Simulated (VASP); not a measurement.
# BW2 (I4/mcm) in VASP: a series of runs, part 2 of 2

VASP 6.6.1.

### 3 Single point, PBEsol (11.55 Å³/atom)

INCAR reads:

```
SYSTEM = BW2
PREC = Accurate
ENCUT = 500
EDIFF = 1E-6
ISMEAR = 0
SIGMA = 0.15
LREAL = .FALSE.
LASPH = .TRUE.
NELM = 120
ALGO = Normal
ISIF = 2
LWAVE = .FALSE.
LCHARG = .FALSE.
GGA = PS
NBANDS = 40
GGA_COMPAT = .FALSE.
```

KPOINTS reads:

```
Automatic mesh
0
G
  12 12 12
  0 0 0
```

POSCAR reads:

```
BW2
1.0
   -2.7818964378      2.7818964378      2.2388702532
    2.7818964378     -2.7818964378      2.2388702532
    2.7818964378      2.7818964378     -2.2388702532
B W
2 4
Direct
    0.2500000000      0.2500000000      0.0000000000
    0.7500000000      0.7500000000      0.0000000000
    0.6699250788      0.1699250788      0.8398501576
    0.1699250788      0.3300749212      0.5000000000
    0.3300749212      0.8300749212      0.1601498424
    0.8300749212      0.6699250788      0.5000000000
```

Potentials or basis: VASP PAW PBE potentials, release 64 (B, W_sv).

Launch:

```sh
$ cat potpaw_PBE.64/B/POTCAR potpaw_PBE.64/W_sv/POTCAR > POTCAR
$ mpirun -np 1 vasp_std > vasp.out
```

OUTCAR:

```text
SYSTEM = BW2
   PREC = Accurate
   ENCUT = 500
   EDIFF = 1E-6
   ISMEAR = 0
   LREAL = .FALSE.
   LASPH = .TRUE.
   NELM = 120
   ISIF = 2
   GGA = PS

 ion  position               nearest neighbor table
   1  0.250  0.250  0.000-   6 2.35   5 2.35   3 2.35   4 2.35   5 2.35   4 2.35   6 2.35   3 2.35

   2  0.750  0.750  0.000-   5 2.35   4 2.35   3 2.35   5 2.35   6 2.35   6 2.35   3 2.35   4 2.35

   3  0.670  0.170  0.840-   1 2.35   2 2.35   1 2.35   2 2.35   5 2.57   5 2.57   5 2.67   4 2.92
                             6 2.92   6 2.92   4 2.92   6 2.93   4 2.93   4 2.93   6 2.93
   4  0.170  0.330  0.500-   2 2.35   1 2.35   1 2.35   2 2.35   6 2.57   6 2.57   6 2.67   5 2.92
                             5 2.92   3 2.92   3 2.92   3 2.93   3 2.93   5 2.93   5 2.93
   5  0.330  0.830  0.160-   1 2.35   2 2.35   1 2.35   2 2.35   3 2.57   3 2.57   3 2.67   4 2.92
                             6 2.92   6 2.92   4 2.92   4 2.93   6 2.93   4 2.93   6 2.93
   6  0.830  0.670  0.500-   1 2.35   2 2.35   2 2.35   1 2.35   4 2.57   4 2.57   4 2.67   3 2.92
                             5 2.92   5 2.92   3 2.92   3 2.93   3 2.93   5 2.93   5 2.93

  LATTYP: Found a body centered tetragonal cell.
 ALAT       =     5.5637928756
 C/A-ratio  =     0.8048000000

  Lattice vectors:

[... 195 lines left out ...]

 k-point     1 :       0.0000    0.0000    0.0000
  band No.  band energies     occupation
      1     -61.8487      2.00000
      2     -61.7422      2.00000
      3     -61.6242      2.00000
      4     -61.6242      2.00000
      5     -26.5803      2.00000
      6     -26.5803      2.00000
[... 1021 lines left out ...]
     39      16.8294      0.00000
     40      17.1040      0.00000

 [... further k-points ...]

------------------------ aborting loop because EDIFF is reached ----------------------------------------

  FORCE on cell =-STRESS in cart. coord.  units (eV):
  Direction    XX          YY          ZZ          XY          YZ          ZX
  --------------------------------------------------------------------------------------
  -------------------------------------------------------------------------------------
  Total        5.7215405      5.7215405     16.1209577      0.0000000      0.0000000      0.0000000
  in kB      132.2673724    132.2673724    372.6752804      0.0000000      0.0000000      0.0000000
  external PRESSURE =     212.4033417 kB  Pullay stress =       0.0000000 kB

 VOLUME and BASIS-vectors are now :
 -----------------------------------------------------------------------------
  energy-cutoff  :      500.00
  volume of cell :       69.31
      direct lattice vectors                 reciprocal lattice vectors
    -2.781896438  2.781896438  2.238870253     0.000000000  0.179733506  0.223326921
     2.781896438 -2.781896438  2.238870253     0.179733506  0.000000000  0.223326921
     2.781896438  2.781896438 -2.238870253     0.179733506  0.179733506  0.000000000

 POSITION                                       TOTAL-FORCE (eV/Angst)
 -----------------------------------------------------------------------------------
      0.00000      0.00000      1.11944        -0.000000     -0.000000     -0.000000
      0.00000      0.00000      3.35831        -0.000000     -0.000000     -0.000000
      0.94543      3.72732      0.00000        -0.331020     -0.331020     -0.000000
      1.83647      0.94543      0.00000         0.331020     -0.331020     -0.000000
      1.83647     -0.94543      2.23887         0.331020      0.331020      0.000000
      0.94543      1.83647      2.23887        -0.331020      0.331020     -0.000000
 -----------------------------------------------------------------------------------
    total drift:                                0.000000      0.000000     -0.000000

  FREE ENERGIE OF THE ION-ELECTRON SYSTEM (eV)
  ---------------------------------------------------
  free  energy   TOTEN  =       -70.6589991090 eV

  energy  without entropy=      -70.6202166001  energy(sigma->0) =      -70.63960785
```

OSZICAR:

```text
N       E                     dE             d eps       ncg     rms          rms(c)
DAV:   1     0.758394589342E+03    0.75839E+03   -0.34599E+04 13048   0.177E+03
DAV:   2    -0.301538285071E+02   -0.78855E+03   -0.76370E+03 13328   0.563E+02
DAV:   3    -0.744997630555E+02   -0.44346E+02   -0.42194E+02 15680   0.127E+02
DAV:   4    -0.755830455314E+02   -0.10833E+01   -0.10675E+01 15816   0.181E+01
DAV:   5    -0.756010502014E+02   -0.18005E-01   -0.17995E-01 14952   0.234E+00    0.573E+01
DAV:   6    -0.711034787970E+02    0.44976E+01   -0.14801E+01 15664   0.203E+01    0.222E+01
DAV:   7    -0.707171094605E+02    0.38637E+00   -0.18524E+00 15736   0.703E+00    0.489E+00
DAV:   8    -0.706649442678E+02    0.52165E-01   -0.91708E-02 14768   0.161E+00    0.668E-01
DAV:   9    -0.706593233030E+02    0.56210E-02   -0.95290E-03 17120   0.626E-01    0.173E-01
DAV:  10    -0.706590065478E+02    0.31676E-03   -0.11450E-03 15008   0.258E-01    0.481E-02
DAV:  11    -0.706590000610E+02    0.64868E-05   -0.97885E-05 17216   0.682E-02    0.938E-03
DAV:  12    -0.706589988789E+02    0.11821E-05   -0.66863E-06 13808   0.235E-02    0.938E-03
DAV:  13    -0.706589991090E+02   -0.23012E-06   -0.55053E-07  9624   0.518E-03
   1 F= -.70658999E+02 E0= -.70639608E+02  d E =-.387825E-01
```

stdout:

```text
POSCAR found type information on POSCAR B W
 POSCAR found :  2 types and       6 ions
 scaLAPACK will be used
 -----------------------------------------------------------------------------
|                                                                             |
|                                                                             |
|     You enforced a specific xc type in the INCAR file but a different       |
|     I HOPE YOU KNOW WHAT YOU ARE DOING!                                     |
|                                                                             |
 -----------------------------------------------------------------------------

 LDA part: xc-table for (Slater+PW92), standard interpolation
 POSCAR, INCAR and KPOINTS ok, starting setup
 FFT: planning ... GRIDC
 FFT: planning ... GRID_SOFT
 FFT: planning ... GRID
 WAVECAR not read
 entering main loop
```

Wall time 8.8 min (1 thread of Oxide Virtual Turin-like, shared host); peak memory 0.4 GiB.

What came out:

* Free energy: -70.6590 eV
* Pressure: 21.2 GPa
* Largest force: 0.468 eV/Å
* Band gap on the k mesh: zero (bands 31 and 32 overlap by 1.40 eV)

Forces on the atoms (eV/Å):
```
B    0.000  0.000  0.000
B    0.000  0.000  0.000
W   -0.331 -0.331  0.000
W    0.331 -0.331  0.000
W    0.331  0.331  0.000
W   -0.331  0.331  0.000
```

Stress tensor (GPa, compression positive):
```
13.23  0.00  0.00
 0.00 13.23  0.00
 0.00  0.00 37.27
```

Caveat: the stress differs along the axes, from 13 to 37 GPa; the PAW data sets were made with another functional, which shifts forces and pressure a little; spin-orbit coupling is left out, which moves the levels of the heavy elements.
